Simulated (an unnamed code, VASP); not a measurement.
# Cross-check of Rb2S5 (P2_12_12_1) between VASP and the unnamed code, part 2 of 3

Wanted: the spread between two codes on one cell, functional and k mesh. Of the first pair: The structure shown is the start of the unnamed-code relaxation below; VASP solves that cell, so the two are compared at the walk's first step.

VASP 6.6.1 and the unnamed code.

So far: Set-up; the unnamed code: relaxation, LDA.

### Step 3. VASP: single point, LDA, start cell, pair 1

Level of this step: LDA; plane waves and PAW (Rb_sv, S) (VASP).

The same cell, functional (in two slightly different forms), mesh and smearing now go to VASP, with its own data sets.

Lines of VASP's logs that name or quote its potential files are left out.

INCAR reads:

```
SYSTEM = Rb2S5
PREC = Accurate
ENCUT = 400
EDIFF = 1E-06
NELM = 120
ISMEAR = -1
SIGMA = 0.01
LREAL = .FALSE.
ALGO = Normal
GGA = PW92
NBANDS = 116
LORBIT = 11
LWAVE = .FALSE.
LCHARG = .FALSE.
ISIF = 2
LASPH = .TRUE.
GGA_COMPAT = .FALSE.
EFERMI = MIDGAP
KPAR = 4
```

POSCAR reads:

```
Rb2S5
1.0
    6.5973920000      0.0000000000      0.0000000000
    0.0000000000      6.8158700000      0.0000000000
    0.0000000000      0.0000000000     18.6663840000
Rb S
8 20
Direct
    0.4174840604      0.7099369193      0.3244237207
    0.9174840604      0.7900632275      0.6755762257
    0.5825157881      0.2099369193      0.1755762257
    0.0825157881      0.2900632275      0.8244237207
    0.8782932332      0.5739131615      0.0079040215
    0.3782932331      0.9260869853      0.9920959249
    0.1217066153      0.0739131615      0.4920959249
    0.6217066153      0.4260869853      0.5079040215
    0.5431841476      0.7064333314      0.1499432616
    0.0431841476      0.7935668154      0.8500566848
    0.4568157008      0.2064333314      0.3500566848
    0.9568157008      0.2935668154      0.6499432616
    0.2468896042      0.6225776387      0.1390130247
    0.7468896042      0.8774225081      0.8609869217
    0.7531102442      0.1225776387      0.3609869217
    0.2531102442      0.3774225081      0.6390130247
    0.5911772788      0.9231753613      0.5400178069
    0.0911772788      0.5768247855      0.4599821395
    0.4088225696      0.4231753613      0.9599821395
    0.9088225696      0.0768247855      0.0400178069
    0.4310000452      0.9120339003      0.6336544480
    0.9310000452      0.5879662465      0.3663454984
    0.5689998032      0.4120339003      0.8663454984
    0.0689998033      0.0879662465      0.1336544480
    0.4433765267      0.1758354033      0.6886976476
    0.9433765267      0.3241647435      0.3113022988
    0.5566233218      0.6758354033      0.8113022988
    0.0566233218      0.8241647435      0.1886976476
```

KPOINTS reads:

```
Automatic mesh
0
Gamma
4 4 2
0 0 0
```

Potentials, in the order of the species: Rb_sv and S (LDA family, release 64).

On the command line:

```console
> mpirun -np 4 vasp_std
```

Numbers of over 12 decimals in the logs are rounded to 6 here.

The program printed:

```text
[banner, memory and clock lines left out]
running    4 mpi-ranks, on    1 nodes
 distrk:  each k-point on    1 cores,    4 groups
 distr:  one band on    1 cores,    1 groups

 POSCAR found type information on POSCAR RbS
 POSCAR found :  2 types and      28 ions
|                                                                             |
|               ----> ADVICE to this user running VASP <----                  |
|                                                                             |
|     You have a (more or less) 'large supercell' and for larger cells it     |
|     might be more efficient to use real-space projection operators.         |
|     Therefore, try LREAL= Auto in the INCAR file.                           |
|     Mind: For very accurate calculation, you might also keep the            |
|     reciprocal projection scheme (i.e. LREAL=.FALSE.).                      |
|                                                                             |

|                                                                             |
|               ----> ADVICE to this user running VASP <----                  |
|                                                                             |
|     You enforced a specific xc type in the INCAR file but a different       |
|     [... a line on the potential file left out ...]
|     I HOPE YOU KNOW WHAT YOU ARE DOING!                                     |
|                                                                             |

 LDA part: xc-table for (Slater(with rela. corr.)+PW92), standard interpolation
 POSCAR, INCAR and KPOINTS ok, starting setup
 FFT: planning ... GRIDC
 FFT: planning ... GRID_SOFT
 FFT: planning ... GRID
 WAVECAR not read
 entering main loop
       N       E                     dE             d eps       ncg     rms          rms(c)
DAV:   1     0.114279299364E+04    0.11428E+04   -0.71638E+04  4176   0.116E+03
DAV:   2    -0.389121138571E+01   -0.11467E+04   -0.11171E+04  5344   0.254E+02
DAV:   3    -0.119341739684E+03   -0.11545E+03   -0.11452E+03  5184   0.810E+01
DAV:   4    -0.123099774569E+03   -0.37580E+01   -0.37380E+01  5568   0.161E+01
DAV:   5    -0.123311015490E+03   -0.21124E+00   -0.21109E+00  6712   0.286E+00    0.413E+01
DAV:   6    -0.119732978103E+03    0.35780E+01   -0.58678E+00  5720   0.673E+00    0.243E+01
DAV:   7    -0.119404952451E+03    0.32803E+00   -0.55421E+00  5176   0.487E+00    0.448E+00
DAV:   8    -0.119265999264E+03    0.13895E+00   -0.53677E-01  4912   0.207E+00    0.208E+00
DAV:   9    -0.119259772244E+03    0.62270E-02   -0.23931E-01  4864   0.976E-01    0.869E-01
DAV:  10    -0.119257808429E+03    0.19638E-02   -0.10960E-02  5496   0.330E-01    0.338E-01
DAV:  11    -0.119257719167E+03    0.89261E-04   -0.31051E-03  5144   0.145E-01    0.198E-01
DAV:  12    -0.119257727551E+03   -0.83836E-05   -0.30516E-04  5624   0.434E-02    0.137E-01
DAV:  13    -0.119257746812E+03   -0.19260E-04   -0.17071E-04  4744   0.311E-02    0.772E-02
DAV:  14    -0.119257764475E+03   -0.17664E-04   -0.35950E-05  5416   0.154E-02    0.509E-02
DAV:  15    -0.119257761790E+03    0.26851E-05   -0.14214E-05  5016   0.997E-03    0.200E-02
DAV:  16    -0.119257761729E+03    0.60723E-07   -0.30543E-06  3240   0.417E-03
   1 F= -.11925776E+03 E0= -.11925776E+03  d E =0.000000E+00
```

Parts of OUTCAR (step 3):

```text
ion  position               nearest neighbor table
   1  0.417  0.710  0.324-   9 3.36  22 3.41  11 3.43  18 3.44  11 3.47  28 3.56  22 3.58  15 3.64
                            13 3.69  26 4.09   8 4.16   7 4.45   3 4.53   3 4.53   7 5.69
   2  0.917  0.790  0.676-  10 3.36  21 3.41  12 3.43  17 3.44  12 3.47  27 3.56  21 3.58  16 3.64
                            14 3.69  25 4.09   7 4.16   8 4.45   4 4.53   4 4.53   8 5.69
   3  0.583  0.210  0.176-  11 3.36  24 3.41   9 3.43  20 3.44   9 3.47  26 3.56  24 3.58  13 3.64
                            15 3.69  28 4.09   6 4.16   5 4.45   1 4.53   1 4.53   5 5.69
   4  0.083  0.290  0.824-  12 3.36  23 3.41  10 3.43  19 3.44  10 3.47  25 3.56  23 3.58  14 3.64
                            16 3.69  27 4.09   5 4.16   6 4.45   2 4.53   2 4.53   6 5.69
   5  0.878  0.574  0.008-  19 3.38  20 3.45  13 3.47  10 3.48  20 3.49  23 3.52  14 3.54   9 3.57
                            19 3.76  28 3.96   6 4.09   6 4.09   4 4.16  24 4.25  27 4.30   3 4.45
   6  0.378  0.926  0.992-  20 3.38  19 3.45  14 3.47   9 3.48  19 3.49  24 3.52  13 3.54  10 3.57
                            20 3.76  27 3.96   5 4.09   5 4.09   3 4.16  23 4.25  28 4.30   4 4.45
   7  0.122  0.074  0.492-  17 3.38  18 3.45  15 3.47  12 3.48  18 3.49  21 3.52  16 3.54  11 3.57
                            17 3.76  26 3.96   8 4.09   8 4.09   2 4.16  22 4.25  25 4.30   1 4.45
   8  0.622  0.426  0.508-  18 3.38  17 3.45  16 3.47  11 3.48  17 3.49  22 3.52  15 3.54  12 3.57
                            18 3.76  25 3.96   7 4.09   7 4.09   1 4.16  21 4.25  26 4.30   2 4.45
   9  0.543  0.706  0.150-  13 2.05   1 3.36   3 3.43   3 3.47   6 3.48   5 3.57
  10  0.043  0.794  0.850-  14 2.05   2 3.36   4 3.43   4 3.47   5 3.48   6 3.57
  11  0.457  0.206  0.350-  15 2.05   3 3.36   1 3.43   1 3.47   8 3.48   7 3.57
  12  0.957  0.294  0.650-  16 2.05   4 3.36   2 3.43   2 3.47   7 3.48   8 3.57
  13  0.247  0.623  0.139-   9 2.05  28 2.08   5 3.47   6 3.54   3 3.64   1 3.69
  14  0.747  0.877  0.861-  10 2.05  27 2.08   6 3.47   5 3.54   4 3.64   2 3.69
  15  0.753  0.123  0.361-  11 2.05  26 2.08   7 3.47   8 3.54   1 3.64   3 3.69
  16  0.253  0.377  0.639-  12 2.05  25 2.08   8 3.47   7 3.54   2 3.64   4 3.69
  17  0.591  0.923  0.540-  21 2.04   7 3.38   2 3.44   8 3.45   8 3.49   7 3.76
  18  0.091  0.577  0.460-  22 2.04   8 3.38   1 3.44   7 3.45   7 3.49   8 3.76
  19  0.409  0.423  0.960-  23 2.04   5 3.38   4 3.44   6 3.45   6 3.49   5 3.76
  20  0.909  0.077  0.040-  24 2.04   6 3.38   3 3.44   5 3.45   5 3.49   6 3.76
  21  0.431  0.912  0.634-  17 2.04  25 2.07   2 3.41   7 3.52   2 3.58   8 4.25
  22  0.931  0.588  0.366-  18 2.04  26 2.07   1 3.41   8 3.52   1 3.58   7 4.25
  23  0.569  0.412  0.866-  19 2.04  27 2.07   4 3.41   5 3.52   4 3.58   6 4.25
  24  0.069  0.088  0.134-  20 2.04  28 2.07   3 3.41   6 3.52   3 3.58   5 4.25
  25  0.443  0.176  0.689-  21 2.07  16 2.08   4 3.56   8 3.96   2 4.09   7 4.30
  26  0.943  0.324  0.311-  22 2.07  15 2.08   3 3.56   7 3.96   1 4.09   8 4.30
  27  0.557  0.676  0.811-  23 2.07  14 2.08   2 3.56   6 3.96   4 4.09   5 4.30
  28  0.057  0.824  0.189-  24 2.07  13 2.08   1 3.56   5 3.96   3 4.09   6 4.30

  LATTYP: Found a simple orthorhombic cell.
 ALAT       =     6.5973920000
 B/A-ratio  =     1.0331158130
 C/A-ratio  =     2.8293580251

 Subroutine GETGRP returns: Found  4 space group operations
 (whereof  1 operations were pure point group operations)

The static configuration has the point symmetry C_1 .
 The point group associated with its full space group is D_2 .

 Found     18 irreducible k-points:

   k-points           NKPTS =     18   k-points in BZ     NKDIM =     18   number of bands    NBANDS=    116

   dimension x,y,z NGX =    48 NGY =   48 NGZ =  126
   dimension x,y,z NGXF=    96 NGYF=   96 NGZF=  252

   ENCUT  =  400.0 eV  29.40 Ry    5.42 a.u.  10.76 11.11 30.44*2*pi/ulx,y,z

   NELECT =     192.0000    total number of electrons

 k-points in reciprocal lattice and weights: Automatic mesh
   0.00000000  0.00000000  0.00000000       0.031
   0.25000000  0.00000000  0.00000000       0.062
   0.50000000  0.00000000  0.00000000       0.031
   0.00000000  0.25000000  0.00000000       0.062
   0.25000000  0.25000000  0.00000000       0.125
   0.50000000  0.25000000  0.00000000       0.062
   0.00000000  0.50000000  0.00000000       0.031
   0.25000000  0.50000000  0.00000000       0.062
   0.50000000  0.50000000  0.00000000       0.031
[...]
0.25000000  0.50000000  0.50000000       0.062
   0.50000000  0.50000000  0.50000000       0.031

 average (electrostatic) potential at core
       1 -36.1115       2 -36.1115       3 -36.1115       4 -36.1115       5 -36.0160
       6 -36.0160       7 -36.0160       8 -36.0160       9 -89.8629      10 -89.8629
      11 -89.8629      12 -89.8629      13 -91.3778      14 -91.3778      15 -91.3778
      16 -91.3778      17 -89.8365      18 -89.8365      19 -89.8365      20 -89.8365
      21 -91.4152      22 -91.4152      23 -91.4152      24 -91.4152      25 -91.4008
      26 -91.4008      27 -91.4008      28 -91.4008

 E-fermi :   2.1869

 k-point     1 :       0.0000    0.0000    0.0000
  band No.  band energies     occupation
    ...
     92       1.1363      2.00000
     93       1.1959      2.00000
     94       1.2107      2.00000
     95       1.2228      2.00000
     96       1.2728      2.00000
     97       3.1122      0.00000
     98       3.3635      0.00000
     99       3.4644      0.00000
    100       3.5040      0.00000
    101       3.7225      0.00000
    ...

 k-point     2 :       0.2500    0.0000    0.0000
  band No.  band energies     occupation
    ...
     92       0.9782      2.00000
     93       1.0910      2.00000
     94       1.1130      2.00000
     95       1.2305      2.00000
     96       1.2410      2.00000
     97       3.1354      0.00000
     98       3.2541      0.00000
     99       3.3883      0.00000
    100       3.4696      0.00000
    101       3.7141      0.00000
    ...

 k-point     3 :       0.5000    0.0000    0.0000
  band No.  band energies     occupation
    ...
     92       0.8902      2.00000
     93       1.0494      2.00000
     94       1.0494      2.00000
     95       1.2118      2.00000
     96       1.2118      2.00000
     97       3.1966      0.00000
     98       3.1966      0.00000
     99       3.3870      0.00000
    100       3.3870      0.00000
    101       3.9261      0.00000
    ...

  Total      -10.0979119     -9.6346394     -9.4081524      0.0000000      0.0000000      0.0000000
  in kB      -19.2747333    -18.3904461    -17.9581313      0.0000000      0.0000000      0.0000000
  external PRESSURE =     -18.5411036 kB  Pullay stress =       0.0000000 kB

  energy-cutoff  :      400.00
  volume of cell :      839.37
      direct lattice vectors                 reciprocal lattice vectors
     6.597392000  0.000000000  0.000000000     0.151575047  0.000000000  0.000000000
     0.000000000  6.815870000  0.000000000     0.000000000  0.146716413  0.000000000
     0.000000000  0.000000000 18.666384000     0.000000000  0.000000000  0.053572240

 POSITION                                       TOTAL-FORCE (eV/Angst)
 -----------------------------------------------------------------------------------
      2.75431      4.83884      6.05582        -0.047491     -0.008206     -0.034968
      6.05300      5.38497     12.61057        -0.047491      0.008206      0.034968
      3.84309      1.43090      3.27737         0.047491     -0.008206      0.034968
      0.54439      1.97703     15.38901         0.047491      0.008206     -0.034968
      5.79444      3.91172      0.14754        -0.038261      0.014484     -0.025597
      2.49575      6.31209     18.51884        -0.038261     -0.014484      0.025597
      0.80295      0.50378      9.18565         0.038261      0.014484      0.025597
      4.10164      2.90415      9.48073         0.038261     -0.014484     -0.025597
      3.58360      4.81496      2.79890        -0.049235      0.012382     -0.008784
      0.28490      5.40885     15.86748        -0.049235     -0.012382      0.008784
      3.01379      1.40702      6.53429         0.049235      0.012382      0.008784
      6.31249      2.00091     12.13209         0.049235     -0.012382     -0.008784
      1.62883      4.24341      2.59487         0.040888      0.057162     -0.038254
      4.92752      5.98040     16.07151         0.040888     -0.057162      0.038254
      4.96856      0.83547      6.73832        -0.040888      0.057162      0.038254
      1.66987      2.57246     11.92806        -0.040888     -0.057162     -0.038254
      3.90023      6.29224     10.08018        -0.053504      0.020411      0.076922
      0.60153      3.93156      8.58620        -0.053504     -0.020411     -0.076922
      2.69716      2.88431     17.91940         0.053504      0.020411     -0.076922
      5.99586      0.52363      0.74699         0.053504     -0.020411      0.076922
      2.84348      6.21630     11.82804         0.051819      0.035386     -0.034416
      6.14217      4.00750      6.83835         0.051819     -0.035386      0.034416
      3.75391      2.80837     16.17154        -0.051819      0.035386      0.034416
      0.45522      0.59957      2.49485        -0.051819     -0.035386     -0.034416
      2.92513      1.19847     12.85549        -0.011962      0.002594     -0.038297
      6.22382      2.20946      5.81089        -0.011962     -0.002594      0.038297
      3.67226      4.60641     15.14408         0.011962      0.002594      0.038297
      0.37357      5.61740      3.52230         0.011962     -0.002594     -0.038297
 -----------------------------------------------------------------------------------
    total drift:                                0.000338     -0.000125      0.004919

  FREE ENERGIE OF THE ION-ELECTRON SYSTEM (eV)
  ---------------------------------------------------
  free  energy   TOTEN  =      -119.2577617294 eV

  energy  without entropy=     -119.2577617294  energy(sigma->0) =     -119.25776173

 total charge
# of ion       s       p       d       tot
------------------------------------------
    1        1.938   5.336   0.026   7.301
    2        1.938   5.336   0.026   7.301
    3        1.938   5.336   0.026   7.301
    4        1.938   5.336   0.026   7.301
    5        1.939   5.335   0.028   7.302
    6        1.939   5.335   0.028   7.302
    7        1.939   5.335   0.028   7.302
    8        1.939   5.335   0.028   7.302
    9        1.353   2.324   0.000   3.677
   10        1.353   2.324   0.000   3.677
   11        1.353   2.324   0.000   3.677
   12        1.353   2.324   0.000   3.677
   13        1.357   2.275   0.000   3.632
   14        1.357   2.275   0.000   3.632
   15        1.357   2.275   0.000   3.632
   16        1.357   2.275   0.000   3.632
   17        1.349   2.332   0.000   3.680
   18        1.349   2.332   0.000   3.680
   19        1.349   2.332   0.000   3.680
   20        1.349   2.332   0.000   3.680
   21        1.360   2.267   0.000   3.627
   22        1.360   2.267   0.000   3.627
   23        1.360   2.267   0.000   3.627
   24        1.360   2.267   0.000   3.627
   25        1.376   2.252   0.000   3.628
   26        1.376   2.252   0.000   3.628
   27        1.376   2.252   0.000   3.628
   28        1.376   2.252   0.000   3.628
--------------------------------------------------
tot         42.688  88.482   0.218 131.388

[... 3 further parts left out ...]
```

The run ends at a pressure of -1.85 GPa, with forces up to 0.096 eV/Å.

### Step 4. Side by side

Known differences besides the potentials themselves: the cutoff is 420 eV in the unnamed code and 400 eV in VASP; VASP's log shows a relativistic correction to its local exchange, the unnamed code's none. Total energies have different zeros and are not compared.

Forces on 7 of the 28 atoms, those with the largest forces and the largest differences (eV/Å; atoms numbered as in POSCAR):

| atom | unnamed code x, y, z | VASP x, y, z |
| --- | --- | --- |
| S13 | -0.020, -0.042, -0.090 | 0.041, 0.057, -0.038 |
| S14 | -0.020, 0.042, 0.090 | 0.041, -0.057, 0.038 |
| S15 | 0.020, -0.042, 0.090 | -0.041, 0.057, 0.038 |
| S16 | 0.020, 0.042, -0.090 | -0.041, -0.057, -0.038 |
| S18 | 0.011, -0.020, 0.034 | -0.054, -0.020, -0.077 |
| S19 | -0.011, 0.020, 0.034 | 0.054, 0.020, -0.077 |
| S20 | -0.011, -0.020, -0.034 | 0.054, -0.020, 0.077 |

The forces differ by 60 meV/Å r.m.s., which is 157.3 % of the r.m.s. force of 0.038 eV/Å (both taken over all components).

### Step 5. The unnamed code: relaxation, LDA

This run makes the geometry at which the two programs are then compared. The cell compared in this pair holds 711.45 Å³, against 839.37 Å³ for the pair before.

The structure compared here is the end of the unnamed-code relaxation.

This is the run of step 2 again, met here at its other cell.

(Continued in part 3 of 3.)

[Lines on the potential files, build, host, timing and source positions are cut from VASP's logs without a mark.]

[Logs are printed without paths, hosts, clocks, repeated set-up lines and the standing remarks that a program may print on its own settings, such as how far it seeks lower states.]

[Hosts, paths, dates, database ids (printed as entryN), source tags and the programs' standing remarks are cut or masked in the printed files.]

[VASP runs that did not converge can be left out without a line of their own.]
